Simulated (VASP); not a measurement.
Here is a VASP 6.6.1 calculation.

File INCAR:

```
PREC = Accurate
ENCUT = 520
EDIFF = 1E-6
ISMEAR = -1
SIGMA = 0.1
LREAL = False
LASPH = True
NELM = 60
ALGO = Normal
ISIF = 2
LWAVE = False
LCHARG = False
GGA = PS
NBANDS = 22
```

File KPOINTS:

```
Automatic mesh
0
Gamma
  4 4 4
```

POSCAR

```
CaMg7
1.0
    6.6477290000      0.0000000000      0.0000000000
   -3.3238640000      5.7571020000      0.0000000000
    0.0000000000      0.0000000000      5.2575630000
Ca Mg
1 7
Direct
    0.0000000000      0.0000000000      0.5000000000
    0.0046280000      0.5023140000      0.5000000000
    0.4976860000      0.5023140000      0.5000000000
    0.4976860000      0.9953720000      0.5000000000
    0.1701980000      0.3403960000      0.0000000000
    0.1701980000      0.8298020000      0.0000000000
    0.6596040000      0.8298020000      0.0000000000
    0.6666666667      0.3333333333      0.0000000000
```

Potentials or basis: VASP PAW PBE potentials, release 64 (Ca_sv, Mg).

Launch:

```sh
$ cat potpaw_PBE.64/Ca_sv/POTCAR potpaw_PBE.64/Mg/POTCAR > POTCAR
$ mpirun -np 1 vasp_std > vasp.out
```

Problem. What does it give for the largest force?

Solution. 0.081 eV/Å.

Problem. Predict the pressure.

Solution. -0.8 GPa.

Problem. Estimate the band gap on the k mesh.

Solution. Zero (band 12 reaches 2.55 eV, above the bottom of band 13 at 1.47 eV).

Stress tensor (GPa, compression positive):
```
-0.88  0.00  0.00
 0.00 -0.88  0.00
 0.00  0.00 -0.61
```

Caveat: the PAW data sets were made with another functional, which shifts forces and pressure a little.

Time and hardware: the PBEsol single point behind this (8 atoms in its input) took 28 s (wall time) on one MPI rank of Intel Xeon 6975P-C (Granite Rapids). The host was shared with other jobs.
